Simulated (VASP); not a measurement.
A run of VASP 6.6.1:

File INCAR:

```
SYSTEM = NaLiICl
PREC = Accurate ; ENCUT = 520
EDIFF = 1E-7 ; ISMEAR = 0
SIGMA = 0.05 ; LREAL = .FALSE.
LASPH = .TRUE. ; NELM = 100
ALGO = Fast ; ISIF = 2
LWAVE = .FALSE. ; LCHARG = .FALSE.
GGA = PE ; NBANDS = 20
```

Contents of KPOINTS:

```
Automatic mesh
0
G
  6 6 4
  0 0 0
```

Contents of POSCAR:

```
NaLiICl
1.0
    4.2069535344      0.0000000000      0.0000000000
    0.0000000000      4.2069535344      0.0000000000
    0.0000000000      0.0000000000      5.8792742892
Na Li I Cl
1 1 1 1
Direct
    0.5000000000      0.5000000000      0.5000000000
    0.0000000000      0.0000000000      0.0000000000
    0.5000000000      0.5000000000      0.0000000000
    0.0000000000      0.0000000000      0.5000000000
```

Potentials or basis: VASP PAW PBE potentials, release 64 (Na_pv, Li_sv, I, Cl).

Launch:

```sh
$ cat potpaw_PBE.64/Na_pv/POTCAR potpaw_PBE.64/Li_sv/POTCAR potpaw_PBE.64/I/POTCAR potpaw_PBE.64/Cl/POTCAR > POTCAR
$ mpirun -np 1 vasp_std > vasp.out
```

Hardware: 1 thread of Intel(R) Xeon(R) Platinum 8259CL CPU @ 2.50GHz (Skylake/Cascade Lake), with other jobs on the host.

Q: How long does it take, and how much memory?

A: It took 88 s on 1 thread of Intel(R) Xeon(R) Platinum 8259CL CPU @ 2.50GHz (Skylake/Cascade Lake), with other jobs on the host, peak memory 0.25 GiB. Counts: scf iterations 27, k points 30.
